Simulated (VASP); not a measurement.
# K2H6Pt (Fm-3m) in VASP: notebook

The runs below take K2H6Pt through single point, relaxation of cell and atoms, with PBE.

Program: VASP 6.6.1. These are calculated values, not measurements. Logs are shortened: lines on timing, memory, paths and dates and some standing lists are left out, and cuts for length are marked.

### 1 The structure

It takes space group Fm-3m (No. 225, cubic). Conventional cell: a = 8.223 Å, b = 8.223 Å, c = 8.223 Å, α = 90.00°, β = 90.00°, γ = 90.00°. Around K (site symmetry -43m) lie 12 H at 2.94 Å. H (site symmetry 4mm) has 1 Pt at 1.65 Å as nearest neighbours. Pt (site symmetry m-3m) is surrounded by 6 H at 1.65 Å.

The cell comes from a database or a generator and needn't be the stable form of this composition.

### 2 Single point, PBE

Contents of INCAR:

```
PREC = Accurate
ENCUT = 520
EDIFF = 1E-6
ISMEAR = 0
SIGMA = 0.02
LREAL = F
LASPH = T
NELM = 100
ALGO = Fast
ISIF = 2
LWAVE = F
LCHARG = T
GGA = PE
LELF = T
LVHAR = T
NBANDS = 27
```

Contents of KPOINTS:

```
regular mesh
0
Gamma
  6 6 6
```

Contents of POSCAR:

```
K2H6Pt
1.0
    0.0000000000      4.1117409306      4.1117409306
    4.1117409306      0.0000000000      4.1117409306
    4.1117409306      4.1117409306      0.0000000000
K H Pt
2 6 1
Direct
    0.7500000000      0.7500000000      0.7500000000
    0.2500000000      0.2500000000      0.2500000000
    0.7991282717      0.7991282717      0.2008717283
    0.2008717283      0.7991282717      0.2008717283
    0.7991282717      0.2008717283      0.2008717283
    0.2008717283      0.2008717283      0.7991282717
    0.7991282717      0.2008717283      0.7991282717
    0.2008717283      0.7991282717      0.7991282717
    0.0000000000      0.0000000000      0.0000000000
```

Potentials or basis: VASP PAW PBE potentials, release 64 (K_sv, H, Pt).

The run is started by

```
$ cat potpaw_PBE.64/K_sv/POTCAR potpaw_PBE.64/H/POTCAR potpaw_PBE.64/Pt/POTCAR > POTCAR
$ mpirun -np 1 vasp_std > vasp.out
```

OUTCAR:

```text
PREC = Accurate
   ENCUT = 520
   EDIFF = 1E-6
   ISMEAR = 0
   LREAL = F
   LASPH = T
   NELM = 100
   ISIF = 2
   GGA = PE

 ion  position               nearest neighbor table
   1  0.750  0.750  0.750-   9 3.56   9 3.56   9 3.56   9 3.56
   2  0.250  0.250  0.250-   9 3.56   9 3.56   9 3.56   9 3.56
   3  0.799  0.799  0.201-   9 1.65
   4  0.201  0.799  0.201-   9 1.65
   5  0.799  0.201  0.201-   9 1.65
   6  0.201  0.201  0.799-   9 1.65
   7  0.799  0.201  0.799-   9 1.65
   8  0.201  0.799  0.799-   9 1.65
   9  0.000  0.000  0.000-   3 1.65   4 1.65   5 1.65   6 1.65   7 1.65   8 1.65   1 3.56   1 3.56
                             1 3.56   2 3.56   1 3.56   2 3.56   2 3.56   2 3.56

  LATTYP: Found a face centered cubic cell.
 ALAT       =     8.2234818612

  Lattice vectors:

 A1 = (   0.0000000000,   4.1117409306,   4.1117409306)
 A2 = (   4.1117409306,   0.0000000000,   4.1117409306)
 A3 = (   4.1117409306,   4.1117409306,   0.0000000000)

Analysis of symmetry for initial positions (statically):
=====================================================================
 Subroutine PRICEL returns:
 Original cell was already a primitive cell.

 Routine SETGRP: Setting up the symmetry group for a
 face centered cubic supercell.

 Subroutine GETGRP returns: Found 48 space group operations
 (whereof 48 operations were pure point group operations)
 out of a pool of 48 trial point group operations.

The static configuration has the point symmetry O_h .

Analysis of symmetry for dynamics (positions and initial velocities):
=====================================================================
 Subroutine PRICEL returns:
 Original cell was already a primitive cell.

 Routine SETGRP: Setting up the symmetry group for a
 face centered cubic supercell.

 Subroutine GETGRP returns: Found 48 space group operations
 (whereof 48 operations were pure point group operations)
 out of a pool of 48 trial point group operations.

The dynamic configuration has the point symmetry O_h .

 Subroutine INISYM returns: Found 48 space group operations
 (whereof 48 operations are pure point group operations),
 and found     1 'primitive' translations

----------------------------------------------------------------------------------------

                                     Primitive cell

  volume of cell :     139.0296

  direct lattice vectors                    reciprocal lattice vectors
[... 101 lines left out ...]
   TEBEG  =    0.0;   TEEND  =   0.0 temperature during run
   PSTRESS=    0.0 pullay stress
   NELECT =      34.0000    total number of electrons
   NUPDOWN=      -1.0000    fix difference up-down
   EMIN   =  10.00;   EMAX   =-10.00  energy-range for DOS
   EFERMI =   0.00;   METHOD = LEGACY
   ISMEAR =     0;   SIGMA  =   0.02  broadening in eV -4-tet -1-fermi 0-gaus
   EFERMI_NEDOS =   21; number of points for ismear=-14 and -15
   IALGO  =     68    algorithm
   IMIX   =      4    mixing-type and parameters
     AMIX     =   0.40;   BMIX     =  1.00
     AMIX_MAG =   1.60;   BMIX_MAG =  1.00
  volume/ion in A,a.u.               =      15.45       104.25
  Fermi-wavevector in a.u.,A,eV,Ry     =   1.023761  1.934628 14.260093  1.048087
  Thomas-Fermi vector in A             =   2.157512
   LORBIT       =      0    0 simple, 1 ext, 2 COOP (PROOUT), +10 PAW based schemes
   GGA     = PE    functional components
   LHFCALC =     F    Hartree Fock is set to
   AEXX    =    0.0000 exact exchange contribution
   IVDW    =     0    specifies the selected vdW correction
   LEPSILON=     F    determine dielectric tensor
   LRPA    =     F    only Hartree local field effects (RPA)
 non-spin polarized calculation
 RMM-DIIS sequential band-by-band and
 Gauss-broadening in eV      SIGMA  =   0.02
  energy-cutoff  :      520.00
  volume of cell :      139.03
 maximum number of plane-waves:      3765
 NGX is ok and might be reduce to    48
   NGX = 21   NGY = 21   NGZ = 21

 number of electron      34.0000002 magnetization

 Free energy of the ion-electron system (eV)
  ---------------------------------------------------
  ext. energy  EPLUGINS =         0.00000000
  ---------------------------------------------------
  free energy    TOTEN  =       -32.16176230 eV

  energy without entropy =      -32.16176230  energy(sigma->0) =      -32.16176230

 E-fermi :  -1.8540     XC(G=0):  -7.5905

 val. band max:       -1.9989345755   @ k =   0.5000   0.0000   0.0000
 cond. band min:       2.0214813701   @ k =   0.5000   0.5000   0.0000
 fundamental gap:      4.0204159456
 Fermi energy:        -1.8540270072

 k-point     1 :       0.0000    0.0000    0.0000
  band No.  band energies     occupation
      1     -29.7356      2.00000
      2     -29.7115      2.00000
      3     -13.2850      2.00000
      4     -13.2850      2.00000
      5     -13.2850      2.00000
      6     -13.1788      2.00000
[... 469 lines left out ...]
     26       7.5174      0.00000
     27       7.9993      0.00000

------------------------ aborting loop because EDIFF is reached ----------------------------------------

  FORCE on cell =-STRESS in cart. coord.  units (eV):
  Direction    XX          YY          ZZ          XY          YZ          ZX
  --------------------------------------------------------------------------------------
  -------------------------------------------------------------------------------------
  Total       -0.0457885     -0.0457885     -0.0457885     -0.0000000      0.0000000     -0.0000000
  in kB       -0.5276669     -0.5276669     -0.5276669     -0.0000000      0.0000000     -0.0000000
  external PRESSURE =      -0.5276669 kB  Pullay stress =       0.0000000 kB

 VOLUME and BASIS-vectors are now :
 -----------------------------------------------------------------------------
  energy-cutoff  :      520.00
  volume of cell :      139.03
      direct lattice vectors                 reciprocal lattice vectors
     0.000000000  4.111740931  4.111740931    -0.121602992  0.121602992  0.121602992
     4.111740931  0.000000000  4.111740931     0.121602992 -0.121602992  0.121602992
     4.111740931  4.111740931  0.000000000     0.121602992  0.121602992 -0.121602992

 POSITION                                       TOTAL-FORCE (eV/Angst)
 -----------------------------------------------------------------------------------
      6.16761      6.16761      6.16761         0.000000      0.000000      0.000000
      2.05587      2.05587      2.05587         0.000000      0.000000      0.000000
      4.11174      4.11174      6.57162        -0.000000      0.000000     -0.001047
      4.11174      1.65187      4.11174        -0.000000      0.001047      0.000000
      1.65187      4.11174      4.11174         0.001047      0.000000      0.000000
      4.11174      4.11174      1.65187        -0.000000      0.000000      0.001047
      4.11174      6.57162      4.11174        -0.000000     -0.001047      0.000000
      6.57162      4.11174      4.11174        -0.001047      0.000000      0.000000
      0.00000      0.00000      0.00000         0.000000      0.000000      0.000000
 -----------------------------------------------------------------------------------
    total drift:                                0.000000     -0.000000      0.000000

  FREE ENERGIE OF THE ION-ELECTRON SYSTEM (eV)
  ---------------------------------------------------
  free  energy   TOTEN  =       -32.1617622950 eV

  energy  without entropy=      -32.1617622950  energy(sigma->0) =      -32.16176230
```

OSZICAR:

```text
N       E                     dE             d eps       ncg     rms          rms(c)
DAV:   1     0.195109182387E+03    0.19511E+03   -0.15096E+04   880   0.109E+03
DAV:   2    -0.204570454359E+02   -0.21557E+03   -0.20798E+03   941   0.297E+02
DAV:   3    -0.344017896476E+02   -0.13945E+02   -0.13875E+02  1424   0.630E+01
[... 12 lines left out ...]
RMM:  16    -0.321617565570E+02   -0.54097E-05   -0.44304E-05  1300   0.206E-02    0.331E-03
RMM:  17    -0.321617594927E+02   -0.29357E-05   -0.20855E-05  1151   0.136E-02    0.216E-03
RMM:  18    -0.321617609284E+02   -0.14357E-05   -0.11396E-05  1021   0.997E-03    0.118E-03
RMM:  19    -0.321617619586E+02   -0.10302E-05   -0.60670E-06   957   0.755E-03    0.126E-03
RMM:  20    -0.321617622950E+02   -0.33641E-06   -0.36202E-06   823   0.553E-03
   1 F= -.32161762E+02 E0= -.32161762E+02  d E =-.232611E-25
```

stdout:

```text
POSCAR found type information on POSCAR K H Pt
 POSCAR found :  3 types and       9 ions
 scaLAPACK will be used
 LDA part: xc-table for (Slater+PW92), standard interpolation
 POSCAR, INCAR and KPOINTS ok, starting setup
 FFT: planning ... GRIDC
 FFT: planning ... GRID_SOFT
 FFT: planning ... GRID
 WAVECAR not read
 entering main loop
```

Run time: 2.7 min. Hardware: 1 thread of Intel Xeon Platinum 8259CL at 2.50GHz (Skylake/Cascade Lake), shared host; peak memory 0.35 GiB.

What came out:

```yaml
Free_energy: -32.1618 eV
Pressure: -0.1 GPa
Band_gap_on_the_k_mesh: 4.02 eV, indirect (least direct gap 4.14 eV)
```

Levels at points of the mesh, in eV from the valence-band top:
```csv
k point,band 15,band 16,band 17,band 18,band 19,band 20
"(0.00, 0.00, 0.00)",-0.20,-0.20,-0.20,5.31,6.05,6.05
"(0.50, 0.00, 0.00)",-0.66,0.00,0.00,5.62,5.62,6.79
"(0.50, 0.50, 0.00)",-0.65,-0.12,-0.12,4.02,6.73,7.17
```

Caveat: spin-orbit coupling is left out, which moves the levels of the heavy elements. A k mesh can miss the band edges.

### 3 Relaxation of cell and atoms, PBE

This run uses another cell than the first one, of 14.87 Å³/atom, 0.963 times its volume.

Contents of INCAR:

```
PREC = Accurate
ENCUT = 600
EDIFF = 1E-6
ISMEAR = 0
SIGMA = 0.02
LREAL = False
LASPH = True
NELM = 100
ALGO = Fast
ISIF = 3
LWAVE = False
LCHARG = False
GGA = PE
IBRION = 2
NSW = 70
EDIFFG = -0.02
```

Contents of KPOINTS:

```
Automatic mesh
0
Gamma
  6 6 6
```

Contents of POSCAR:

```
K2H6Pt
1.0
    0.0000000000      4.0600200000      4.0600200000
    4.0600200000      0.0000000000      4.0600200000
    4.0600200000      4.0600200000      0.0000000000
K H Pt
2 6 1
Direct
    0.7500000000      0.7500000000      0.7500000000
    0.2500000000      0.2500000000      0.2500000000
    0.7978620000      0.7978620000      0.2021380000
    0.2021380000      0.7978620000      0.2021380000
    0.7978620000      0.2021380000      0.2021380000
    0.2021380000      0.2021380000      0.7978620000
    0.7978620000      0.2021380000      0.7978620000
    0.2021380000      0.7978620000      0.7978620000
    0.0000000000      0.0000000000      0.0000000000
```

Potentials or basis: VASP PAW PBE potentials, release 64 (K_sv, H, Pt).

The run is started by

```
$ cat potpaw_PBE.64/K_sv/POTCAR potpaw_PBE.64/H/POTCAR potpaw_PBE.64/Pt/POTCAR > POTCAR
$ mpirun -np 1 vasp_std > vasp.out
```

It took 9.5 min on 1 thread of Intel Xeon Platinum 8259CL at 2.50GHz (Skylake/Cascade Lake), shared host; peak memory 0.37 GiB.

Results (log left out):

- Free energy: -32.1634 eV
- Relaxed volume: 15.46 Å³/atom
- Relaxed cell: a = 5.817 Å, b = 5.817 Å, c = 5.817 Å, α = 60.00°, β = 60.00°, γ = 60.00°
- Space group after relaxing (to 0.05 Å): Fm-3m (No. 225)
- Energy gained by relaxing: 1.7 meV/atom
- Ionic steps: 7
- Pressure after relaxing: 0.1 GPa
- Band gap on the k mesh: 4.02 eV, indirect (least direct gap 4.14 eV)

Step by step:
```
step  energy change (eV)  largest force (eV/Å)  pressure (GPa)  volume (Å³)
   1              0.0000                0.1550            1.27       133.85
   2             -0.0096                0.1094           -0.02       136.14
   3             -0.0101                0.0636            0.19       135.72
   4             -0.0115                0.0545            0.16       136.22
   5             -0.0144                0.0263            0.08       137.71
   6             -0.0142                0.0315           -0.07       140.72
   7             -0.0153                0.0019            0.06       139.15
```

Final structure:
```xyz
9
Lattice="0.0000 4.1129 4.1129 4.1129 0.0000 4.1129 4.1129 4.1129 0.0000" Properties=species:S:1:pos:R:3 pbc="T T T"
K     6.1694    6.1694    6.1694
K     2.0565    2.0565    2.0565
H     4.1129    4.1129    6.5741
H     4.1129    1.6518    4.1129
H     1.6518    4.1129    4.1129
H     4.1129    4.1129    1.6518
H     4.1129    6.5741    4.1129
H     6.5741    4.1129    4.1129
Pt    0.0000    0.0000    0.0000
```

Levels at points of the mesh, in eV from the valence-band top:
| k point | band 15 | band 16 | band 17 | band 18 | band 19 | band 20 |
| --- | --- | --- | --- | --- | --- | --- |
| (0.00, 0.00, 0.00) | -0.20 | -0.20 | -0.20 | 5.31 | 6.05 | 6.05 |
| (0.50, 0.00, 0.00) | -0.66 | 0.00 | 0.00 | 5.62 | 5.62 | 6.79 |
| (0.50, 0.50, 0.00) | -0.65 | -0.12 | -0.12 | 4.02 | 6.72 | 7.17 |

Caveat: spin-orbit coupling is left out, which moves the levels of the heavy elements.

### 4 Single point, PBE

This run uses another cell than the first one, of 14.87 Å³/atom, 0.963 times its volume.

Contents of INCAR:

```
SYSTEM = K2H6Pt
ALGO = Normal
EDIFF = 1E-6
ENCUT = 520
GGA = PE
ISIF = 2
ISMEAR = 0
LASPH = .TRUE.
LCHARG = .TRUE.
LELF = .TRUE.
LREAL = .FALSE.
LVHAR = .TRUE.
LWAVE = .FALSE.
NBANDS = 27
NELM = 100
PREC = Accurate
SIGMA = 0.1
```

Contents of KPOINTS:

```
k-points
0
G
  4 4 4
  0 0 0
```

POSCAR is that of step 3.

The run is started by

```
$ cat potpaw_PBE.64/K_sv/POTCAR potpaw_PBE.64/H/POTCAR potpaw_PBE.64/Pt/POTCAR > POTCAR
$ mpirun -np 1 vasp_std > vasp.out
```

Run time: 48 s. Hardware: 1 thread of Intel Xeon Platinum 8259CL at 2.50GHz (Skylake/Cascade Lake), shared host; peak memory 0.32 GiB.

The run converged. Its results:

* Free energy: -32.1450 eV
* Pressure: 1.2 GPa
* Largest force: 0.156 eV/Å
* Band gap on the k mesh: 4.03 eV, indirect (least direct gap 4.15 eV)

Forces on the atoms (eV/Å):
```
K    0.000  0.000  0.000
K    0.000  0.000  0.000
H    0.000  0.000 -0.156
H    0.000  0.156  0.000
H    0.156  0.000  0.000
H    0.000  0.000  0.156
H    0.000 -0.156  0.000
H   -0.156  0.000  0.000
Pt   0.000  0.000  0.000
```

Levels at points of the mesh, in eV from the valence-band top:
```
           k point  band 15  band 16  band 17  band 18  band 19  band 20
(0.00, 0.00, 0.00)    -0.23    -0.23    -0.23     5.42     6.14     6.14
(0.50, 0.00, 0.00)    -0.70     0.00     0.00     5.70     5.70     6.95
(0.50, 0.50, 0.00)    -0.69    -0.11    -0.11     4.03     6.83     7.32
```

Caveat: spin-orbit coupling is left out, which moves the levels of the heavy elements. A k mesh can miss the band edges.

### 5 Overview

```tsv
task	cell	k mesh	cutoff (eV)	smearing	gap on the mesh (eV)	pressure (GPa)
single point	Fm-3m, 15.45 Å³/atom	6 × 6 × 6	520	gaussian 0.02 eV	4.02	-0.1
relaxation of cell and atoms	relaxed	6 × 6 × 6	600	gaussian 0.02 eV	4.02	0.1
single point	Fm-3m, 14.87 Å³/atom	4 × 4 × 4	520	gaussian 0.1 eV	4.03	1.2
```

Alike in all rows: level PBE; potentials or basis VASP PAW PBE potentials, release 64 (K_sv, H, Pt); no spin polarisation.

Caveats: spin-orbit coupling is left out, which moves the levels of the heavy elements.

Total energies depend on the potentials used, so only differences within one code and one set of settings carry meaning.
